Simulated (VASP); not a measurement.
# LaS: cell size and functional, part 2 of 2

Which functional gives which lattice for LaS? The starting structure is a measured crystal structure from the Crystallography Open Database.

VASP 6.6.1.

Results so far: PBEsol 24.43 Å³ an atom; LDA 23.98 Å³ an atom; PBE 25.38 Å³ an atom.

## (5) Relaxation with PBEsol + D3(BJ)

Level of this step: PBEsol with D3(BJ); plane waves and PAW (La, S) (VASP).

D3 with Becke-Johnson damping keeps a finite attraction at short range. This run starts from the cell of an earlier relaxation, which isn't shown; the restart sets up the plane waves anew.

The input, INCAR:

```
SYSTEM = LaS
PREC = Accurate
ENCUT = 450
EDIFF = 1E-06
NELM = 100
ISMEAR = 1
SIGMA = 0.15
LREAL = .FALSE.
ALGO = Normal
GGA = PS
IVDW = 12
NBANDS = 14
LORBIT = 11
LWAVE = .FALSE.
LCHARG = .FALSE.
KPAR = 2
IBRION = 2
NSW = 50
ISIF = 3
EDIFFG = -0.01
```

The input, POSCAR:

```
LaS
1.0
    0.0000000000      2.8698783580      2.8698783580
    2.8698783580      0.0000000000      2.8698783580
    2.8698783580      2.8698783580      0.0000000000
La S
1 1
Direct
    0.0000000000      0.0000000000      0.0000000000
    0.5000000000      0.5000000000      0.5000000000
```

The input, KPOINTS:

```
Automatic mesh
0
Gamma
14 14 14
0 0 0
```

Potentials, in the order of the species: La and S (PBE family, release 64).

Started as:

```sh
> mpirun -np 2 vasp_std
```

Log:

```text
[banner, memory and clock lines left out]
running    2 mpi-ranks, on    1 nodes
[...]
[... a notice as in an earlier step ...]

 LDA part: xc-table for (Slater+PW92), standard interpolation
 POSCAR, INCAR and KPOINTS ok, starting setup
[...]
entering main loop
       N       E                     dE             d eps       ncg     rms          rms(c)
DAV:   1     0.138935044309E+03    0.13894E+03   -0.55474E+03  2944   0.144E+03
DAV:   2     0.216265475293E+01   -0.13677E+03   -0.12968E+03  3872   0.233E+02
DAV:   3    -0.134855459796E+02   -0.15648E+02   -0.14903E+02  4480   0.108E+02
DAV:   4    -0.143039564882E+02   -0.81841E+00   -0.76309E+00  5142   0.208E+01
[...]
DAV:  13    -0.141819844607E+02   -0.13444E-04   -0.53110E-05  5288   0.475E-02    0.175E-02
DAV:  14    -0.141819876274E+02   -0.31667E-05   -0.25599E-05  4132   0.436E-02    0.730E-03
DAV:  15    -0.141819878819E+02   -0.25446E-06   -0.22626E-06  4058   0.145E-02
   1 F= -.15099103E+02 E0= -.15099079E+02  d E =-.150991E+02
[...]
reached required accuracy - stopping structural energy minimisation
```

Wall time 67 s (2 MPI ranks of AMD EPYC 7R43, shared host); peak memory 0.38 GiB; 2.2 min of CPU time.

Parts of OUTCAR (step 5):

```text
 Edisp (eV)   -0.91711

  Total      -0.01932    -0.01932    -0.01932    -0.00000     0.00000     0.00000
  in kB      -0.65466    -0.65466    -0.65466    -0.00000     0.00000     0.00000
  external pressure =       -0.65 kB  Pullay stress =        0.00 kB

 POSITION                                       TOTAL-FORCE (eV/Angst)
 -----------------------------------------------------------------------------------
      0.00000      0.00000      0.00000        -0.000000     -0.000000     -0.000000
      2.86988      2.86988      2.86988         0.000000      0.000000      0.000000
 -----------------------------------------------------------------------------------
    total drift:                                0.000000      0.000000      0.000000

  FREE ENERGIE OF THE ION-ELECTRON SYSTEM (eV)
  ---------------------------------------------------
  free  energy   TOTEN  =       -15.0991028736 eV

  energy  without entropy=      -15.0990311636  energy(sigma->0) =      -15.09907897

[... 2 parts as in an earlier step ...]

[... 2 further parts left out ...]
[key lines of the parts left out:]
E-fermi :   9.3502
```

With PBEsol + D3(BJ) the relaxed cell holds 23.637 Å³ an atom, -5.74 % against the measured cell, with a = 5.740 Å. That is -3.24 % from PBEsol.

## (6) Relaxation with r2SCAN

r2SCAN adds the kinetic-energy density, costs more than a GGA and is run with LASPH.

Edit INCAR of step 5 so:

```diff
@@ -9,4 +9,4 @@
 ALGO = Normal
-GGA = PS
-IVDW = 12
+METAGGA = R2SCAN
+LASPH = .TRUE.
 NBANDS = 14
```

The input, POSCAR:

```
LaS
1.0
    0.0000000000      2.9270000000      2.9270000000
    2.9270000000      0.0000000000      2.9270000000
    2.9270000000      2.9270000000      0.0000000000
La S
1 1
Direct
    0.0000000000      0.0000000000      0.0000000000
    0.5000000000      0.5000000000      0.5000000000
```

KPOINTS is that of step 5.

Started as:

```sh
> mpirun -np 2 vasp_std
```

Log:

```text
[banner, memory and clock lines left out]
running    2 mpi-ranks, on    1 nodes
[...]
[... a notice as in an earlier step ...]

 LDA part: xc-table for (None), standard interpolation
 POSCAR, INCAR and KPOINTS ok, starting setup
[...]
entering main loop
       N       E                     dE             d eps       ncg     rms          rms(c)
DAV:   1     0.113709166616E+03    0.11371E+03   -0.57931E+03  2952   0.144E+03
DAV:   2    -0.306263336542E+02   -0.14434E+03   -0.13757E+03  3936   0.240E+02
DAV:   3    -0.463335705038E+02   -0.15707E+02   -0.14954E+02  4448   0.109E+02
DAV:   4    -0.471671908117E+02   -0.83362E+00   -0.75621E+00  5210   0.205E+01
[...]
DAV:  13    -0.426275226464E+02    0.21664E-03   -0.15464E-03  4850   0.432E-01    0.211E-02
DAV:  14    -0.426275291541E+02   -0.65078E-05   -0.78831E-05  5064   0.487E-02    0.141E-02
DAV:  15    -0.426275296396E+02   -0.48545E-06   -0.45049E-06  4320   0.142E-02
   1 F= -.42627530E+02 E0= -.42627508E+02  d E =-.426275E+02
[...]
2 F= -.42627815E+02 E0= -.42627774E+02  d E =-.285421E-03
 trial-energy change:   -0.000285  1 .order   -0.000438   -0.011667    0.010792
 step:   0.5093(harm=  0.5195)  dis= 0.00000  next Energy=   -42.630481 (dE=-0.295E-02)
[...]
N       E                     dE             d eps       ncg     rms          rms(c)
DAV:   1    -0.426420723169E+02   -0.14257E-01   -0.48034E-01  3890   0.653E+00    0.753E-01
DAV:   2    -0.426329085879E+02    0.91637E-02   -0.34980E-02  4922   0.245E+00    0.324E-01
DAV:   3    -0.426303789579E+02    0.25296E-02   -0.12896E-02  4916   0.104E+00    0.162E-01
DAV:   4    -0.426304151223E+02   -0.36164E-04   -0.45193E-04  5236   0.190E-01    0.104E-01
DAV:   5    -0.426304603837E+02   -0.45261E-04   -0.17901E-04  4824   0.102E-01    0.406E-02
DAV:   6    -0.426304731285E+02   -0.12745E-04   -0.40903E-05  5306   0.410E-02    0.775E-03
DAV:   7    -0.426304744923E+02   -0.13639E-05   -0.32508E-06  4330   0.127E-02    0.104E-02
DAV:   8    -0.426304726618E+02    0.18305E-05   -0.43491E-07  3022   0.842E-03    0.323E-03
DAV:   9    -0.426304725361E+02    0.12573E-06   -0.78576E-07  2192   0.964E-03
   3 F= -.42630473E+02 E0= -.42630443E+02  d E =-.294290E-02
[...]
reached required accuracy - stopping structural energy minimisation
```

Elapsed: 12 min, on 2 MPI ranks; peak memory 0.4 GiB; 23 min of CPU time.

From OUTCAR (step 6):

```text
  Total       -0.0002853     -0.0002853     -0.0002853     -0.0000000     -0.0000000      0.0000000
  in kB       -0.0089820     -0.0089820     -0.0089820     -0.0000000     -0.0000000      0.0000000
  external PRESSURE =      -0.0089820 kB  Pullay stress =       0.0000000 kB

 POSITION                                       TOTAL-FORCE (eV/Angst)
 -----------------------------------------------------------------------------------
      0.00000      0.00000      0.00000        -0.000000      0.000000     -0.000000
      2.94144      2.94144      2.94144         0.000000     -0.000000      0.000000
 -----------------------------------------------------------------------------------
    total drift:                                0.000000     -0.000000     -0.000000

  FREE ENERGIE OF THE ION-ELECTRON SYSTEM (eV)
  ---------------------------------------------------
  free  energy   TOTEN  =       -42.6304725361 eV

  energy  without entropy=      -42.6303826764  energy(sigma->0) =      -42.63044258

[... 2 parts as in an earlier step ...]

[... 2 further parts left out ...]
[key lines of the parts left out:]
E-fermi :   9.0307
```

With r2SCAN the relaxed cell holds 25.450 Å³ an atom, +1.49 % against the measured cell, with a = 5.883 Å. That is +4.18 % from PBEsol.

## (7) Relaxation with r2SCAN + rVV10

rVV10 adds a nonlocal correlation energy for dispersion.

Edit INCAR of step 6 so:

```diff
@@ -10,2 +10,6 @@
 METAGGA = R2SCAN
+LUSE_VDW = .TRUE.
+IVDW_NL = 2
+BPARAM = 11.95
+CPARAM = 0.0093
 LASPH = .TRUE.
```

POSCAR is that of step 6.

KPOINTS is that of step 6.

Started as:

```sh
> mpirun -np 2 vasp_std
```

Log:

```text
[banner, memory and clock lines left out]
running    2 mpi-ranks, on    1 nodes
[...]
|                                                                             |
|               ----> ADVICE to this user running VASP <----                  |
|                                                                             |
|     You have switched on vdW-DFT.                                           |
|     This routine was written and supplied by Jiri Klimes. We recommend      |
|     that you carefully read and cite the following publications:            |
|       J. Klimes, D.R. Bowler, A. Michelides                                 |
|          J. Phys.: Cond Matt. 22 022201 (2010)                              |
|       J. Klimes, D.R. Bowler, A. Michelides                                 |
|          Phys. Rev. B. 83, 195131 (2011)                                    |
|     and references therein.                                                 |
|                                                                             |

[...]
DAV:   3    -0.423386477346E+02    0.39653E-03   -0.20207E-03  4924   0.414E-01    0.631E-02
Total rVV10 correction in eV:      0.2901923    17.8715034
Total rVV10 correction in eV:      0.2901923    17.8715034
DAV:   4    -0.423386518445E+02   -0.41099E-05   -0.71784E-05  5180   0.751E-02    0.406E-02
Total rVV10 correction in eV:      0.2901466    17.8714916
Total rVV10 correction in eV:      0.2901466    17.8714916
DAV:   5    -0.423386478210E+02    0.40235E-05   -0.21422E-05  5442   0.391E-02    0.151E-02
Total rVV10 correction in eV:      0.2901472    17.8714884
Total rVV10 correction in eV:      0.2901472    17.8714884
DAV:   6    -0.423386453182E+02    0.25028E-05   -0.20983E-06  4096   0.124E-02    0.437E-03
Total rVV10 correction in eV:      0.2901479    17.8714884
Total rVV10 correction in eV:      0.2901479    17.8714884
DAV:   7    -0.423386455639E+02   -0.24569E-06   -0.13830E-07  2254   0.478E-03
Total rVV10 correction in eV:      0.2901500    17.8714889
Total rVV10 correction in eV:      0.2901500    17.8714889
Total rVV10 correction in eV:      0.2901502    17.8714889
Total rVV10 correction in eV:      0.2901502    17.8714889
   3 F= -.42338646E+02 E0= -.42338625E+02  d E =-.461144E-03
[...]
reached required accuracy - stopping structural energy minimisation
```

The job ended after 10 min (2 MPI ranks; peak memory 0.59 GiB).

Parts of OUTCAR (step 7):

```text
  Total       -0.0000420     -0.0000420     -0.0000420      0.0000000     -0.0000000      0.0000000
  in kB       -0.0013331     -0.0013331     -0.0013331      0.0000000     -0.0000000      0.0000000
  external PRESSURE =      -0.0013331 kB  Pullay stress =       0.0000000 kB

 POSITION                                       TOTAL-FORCE (eV/Angst)
 -----------------------------------------------------------------------------------
      0.00000     -0.00000      0.00000         0.000000      0.000000      0.000000
      2.93266      2.93266      2.93266        -0.000000     -0.000000     -0.000000
 -----------------------------------------------------------------------------------
    total drift:                               -0.000000      0.000000      0.000000

  FREE ENERGIE OF THE ION-ELECTRON SYSTEM (eV)
  ---------------------------------------------------
  free  energy   TOTEN  =       -42.3386455639 eV

  energy  without entropy=      -42.3385829478  energy(sigma->0) =      -42.33862469

[... 2 parts as in an earlier step ...]

[... 2 further parts left out ...]
[key lines of the parts left out:]
E-fermi :   9.0870
```

With r2SCAN + rVV10 the relaxed cell holds 25.222 Å³ an atom, +0.58 % against the measured cell, with a = 5.865 Å. That is +3.25 % from PBEsol.

## (8) Relaxation with vdW-DF-cx

vdW-DF-cx takes its exchange from the same plasmon model as its correlation.

Edit INCAR of step 7 so:

```diff
@@ -9,7 +9,5 @@
 ALGO = Normal
-METAGGA = R2SCAN
+GGA = CX
+AGGAC = 0
 LUSE_VDW = .TRUE.
-IVDW_NL = 2
-BPARAM = 11.95
-CPARAM = 0.0093
 LASPH = .TRUE.
```

POSCAR is that of step 7.

KPOINTS is that of step 7.

Started as:

```sh
> mpirun -np 2 vasp_std
```

Log:

```text
[banner, memory and clock lines left out]
running    2 mpi-ranks, on    1 nodes
[...]
[... a notice as in an earlier step ...]

 [... a notice as in an earlier step ...]

 LDA part: xc-table for (Slater+PW92), standard interpolation
 POSCAR, INCAR and KPOINTS ok, starting setup
[...]
entering main loop
       N       E                     dE             d eps       ncg     rms          rms(c)
DAV:   1     0.143856080472E+03    0.14386E+03   -0.56212E+03  2952   0.141E+03
DAV:   2     0.631293816618E+01   -0.13754E+03   -0.13035E+03  3828   0.227E+02
DAV:   3    -0.916563313603E+01   -0.15479E+02   -0.14866E+02  4264   0.106E+02
DAV:   4    -0.101559538205E+02   -0.99032E+00   -0.85052E+00  5092   0.204E+01
[...]
DAV:  10    -0.100777853555E+02    0.79968E-04   -0.53461E-04  4816   0.173E-01    0.404E-02
DAV:  11    -0.100777810808E+02    0.42747E-05   -0.11300E-04  4976   0.995E-02    0.238E-02
DAV:  12    -0.100777806958E+02    0.38501E-06   -0.64814E-06  4832   0.215E-02
[...]
DAV:   9    -0.100779378319E+02    0.10959E-06   -0.76825E-07  2824   0.105E-02
   2 F= -.10077938E+02 E0= -.10077886E+02  d E =-.157136E-03
 trial-energy change:   -0.000157  1 .order    0.000003   -0.016533    0.016539
 step:   0.5072(harm=  0.4999)  dis= 0.00000  next Energy=   -10.081994 (dE=-0.421E-02)
[...]
N       E                     dE             d eps       ncg     rms          rms(c)
DAV:   1    -0.101067734147E+02   -0.28835E-01   -0.74573E-01  3800   0.808E+00    0.101E+00
DAV:   2    -0.100863600990E+02    0.20413E-01   -0.76431E-02  4858   0.360E+00    0.365E-01
DAV:   3    -0.100820556977E+02    0.43044E-02   -0.17395E-02  4932   0.109E+00    0.154E-01
DAV:   4    -0.100820366841E+02    0.19014E-04   -0.58111E-04  5278   0.166E-01    0.115E-01
DAV:   5    -0.100820106613E+02    0.26023E-04   -0.13360E-04  5104   0.118E-01    0.181E-02
DAV:   6    -0.100820084087E+02    0.22527E-05   -0.21580E-05  4610   0.306E-02    0.673E-03
DAV:   7    -0.100820071955E+02    0.12132E-05   -0.29656E-06  3890   0.160E-02    0.293E-03
DAV:   8    -0.100820071467E+02    0.48767E-07   -0.29439E-07  2476   0.719E-03
   3 F= -.10082007E+02 E0= -.10081942E+02  d E =-.422645E-02
[...]
reached required accuracy - stopping structural energy minimisation
```

Elapsed: 3 min, on 2 MPI ranks; peak memory 0.77 GiB; 6 min of CPU time.

OUTCAR, selected parts (step 8):

```text
  Total       -0.0021531     -0.0021531     -0.0021531      0.0000000     -0.0000000      0.0000000
  in kB       -0.0700035     -0.0700035     -0.0700035      0.0000000     -0.0000000      0.0000000
  external PRESSURE =      -0.0700035 kB  Pullay stress =       0.0000000 kB

 POSITION                                       TOTAL-FORCE (eV/Angst)
 -----------------------------------------------------------------------------------
      0.00000      0.00000      0.00000         0.000000      0.000000     -0.000000
      2.90988      2.90988      2.90988        -0.000000     -0.000000      0.000000
 -----------------------------------------------------------------------------------
    total drift:                               -0.000000     -0.000000      0.000000

  FREE ENERGIE OF THE ION-ELECTRON SYSTEM (eV)
  ---------------------------------------------------
  free  energy   TOTEN  =       -10.0820071467 eV

  energy  without entropy=      -10.0818103194  energy(sigma->0) =      -10.08194154

[... 2 parts as in an earlier step ...]

[... 2 further parts left out ...]
[key lines of the parts left out:]
E-fermi :   9.0047
```

With vdW-DF-cx the relaxed cell holds 24.639 Å³ an atom, -1.74 % against the measured cell, with a = 5.820 Å. That is +0.86 % from PBEsol.

## (9) Relaxation with PBEsol + D4

D4 lets the coefficients depend on atomic charges too. This run starts from the cell of an earlier relaxation, which isn't shown; the restart sets up the plane waves anew.

Edit INCAR of step 8 so:

```diff
@@ -9,6 +9,4 @@
 ALGO = Normal
-GGA = CX
-AGGAC = 0
-LUSE_VDW = .TRUE.
-LASPH = .TRUE.
+GGA = PS
+IVDW = 13
 NBANDS = 14
```

The input, POSCAR:

```
LaS
1.0
    0.0000000000      2.8856870601      2.8856870601
    2.8856870601      0.0000000000      2.8856870601
    2.8856870601      2.8856870601      0.0000000000
La S
1 1
Direct
    0.0000000000      0.0000000000      0.0000000000
    0.5000000000      0.5000000000      0.5000000000
```

KPOINTS is that of step 8.

Started as:

```sh
> mpirun -np 2 vasp_std
```

Log:

```text
[... set-up lines as in an earlier step ...]
 entering main loop
       N       E                     dE             d eps       ncg     rms          rms(c)
DAV:   1     0.140025727364E+03    0.14003E+03   -0.55577E+03  2920   0.141E+03
DAV:   2     0.233779788114E+01   -0.13769E+03   -0.13062E+03  3822   0.231E+02
DAV:   3    -0.136218192414E+02   -0.15960E+02   -0.15372E+02  4682   0.108E+02
DAV:   4    -0.143149958290E+02   -0.69318E+00   -0.65723E+00  5046   0.202E+01
[...]
DAV:  13    -0.141937490089E+02   -0.13610E-04   -0.58405E-05  5220   0.520E-02    0.180E-02
DAV:  14    -0.141937516568E+02   -0.26480E-05   -0.23055E-05  4244   0.414E-02    0.708E-03
DAV:  15    -0.141937517830E+02   -0.12612E-06   -0.16486E-06  3788   0.130E-02
   1 F= -.14649679E+02 E0= -.14649651E+02  d E =-.146497E+02
[...]
reached required accuracy - stopping structural energy minimisation
```

The job ended after 35 s (2 MPI ranks; peak memory 0.36 GiB).

Parts of OUTCAR (step 9):

```text
  Edisp (eV):   -0.45593

  Total      -0.00958    -0.00958    -0.00958     0.00000     0.00000     0.00000
  in kB      -0.31948    -0.31948    -0.31948     0.00000     0.00000     0.00000
  external pressure =       -0.32 kB  Pullay stress =        0.00 kB

 POSITION                                       TOTAL-FORCE (eV/Angst)
 -----------------------------------------------------------------------------------
      0.00000      0.00000      0.00000         0.000000     -0.000000      0.000000
      2.88569      2.88569      2.88569        -0.000000      0.000000     -0.000000
 -----------------------------------------------------------------------------------
    total drift:                                0.000000      0.000000      0.000000

  FREE ENERGIE OF THE ION-ELECTRON SYSTEM (eV)
  ---------------------------------------------------
  free  energy   TOTEN  =       -14.6496794835 eV

  energy  without entropy=      -14.6495941695  energy(sigma->0) =      -14.64965105

[... 2 parts as in an earlier step ...]

[... 2 further parts left out ...]
[key lines of the parts left out:]
E-fermi :   9.1876
```

With PBEsol + D4 the relaxed cell holds 24.030 Å³ an atom, -4.17 % against the measured cell, with a = 5.771 Å. That is -1.63 % from PBEsol.

## (10) The runs compared

| level | volume (Å³/atom) | against the measured cell (%) | a (Å) | pressure left (GPa) | core minutes |
| --- | --- | --- | --- | --- | --- |
| PBEsol | 24.429 | -2.58 | 5.8032 | -0.01 | 6.8 |
| LDA | 23.977 | -4.39 | 5.7671 | -0.03 | 6.3 |
| PBE | 25.381 | 1.21 | 5.8776 | -0.01 | 4.93 |
| PBEsol + D3(BJ) | 23.637 | -5.74 | 5.7398 | -0.07 | 8.67 |
| r2SCAN | 25.45 | 1.49 | 5.8829 | 0.0 | 23.3 |
| r2SCAN + rVV10 | 25.222 | 0.58 | 5.8653 | 0.0 | 20.0 |
| vdW-DF-cx | 24.639 | -1.74 | 5.8198 | -0.01 | 6.0 |
| PBEsol + D4 | 24.03 | -4.17 | 5.7714 | -0.03 | 4.17 |

Core minutes are wall time times ranks, summed over the relaxations behind a row (those for a bulk modulus apart), on shared hosts.

## (11) Results

| Item | Value |
| --- | --- |
| volume, PBEsol | 24.43 Å³/atom |
| volume, LDA | 23.98 Å³/atom |
| volume, PBE | 25.38 Å³/atom |
| volume, PBEsol + D3(BJ) | 23.64 Å³/atom |
| volume, r2SCAN | 25.45 Å³/atom |
| volume, r2SCAN + rVV10 | 25.22 Å³/atom |
| volume, vdW-DF-cx | 24.64 Å³/atom |
| volume, PBEsol + D4 | 24.03 Å³/atom |

What this shows: Across 8 levels the volume of LaS spans 7.7 %, from 23.64 Å³ an atom (PBEsol + D3(BJ)) to 25.45 Å³ (r2SCAN). Against the measured volume of the starting structure, r2SCAN + rVV10 comes nearest (+0.6 %) and PBEsol + D3(BJ) lies farthest (-5.7 %). The measured cell holds zero-point expansion and, unless it was taken cold, thermal expansion, which the runs lack, so small differences decide nothing. Adding D3(BJ) to PBEsol changes the volume by -3.2 %. Adding rVV10 to r2SCAN changes the volume by -0.9 %. Adding D4 to PBEsol changes the volume by -1.6 %. LASPH is on in some of these runs and off in others, which adds a little to the differences. All runs keep the symmetry of the start, so they can't find a distortion of lower symmetry. Further runs on this material are not shown.

[Lines on the potential files, build, host, timing and source positions are cut from VASP's logs without a mark.]

[Logs are printed without paths, hosts, clocks, repeated set-up lines and the standing remarks that a program may print on its own settings, such as how far it seeks lower states.]

[Hosts, paths, dates, database ids (printed as entryN), source tags and the programs' standing remarks are cut or masked in the printed files.]
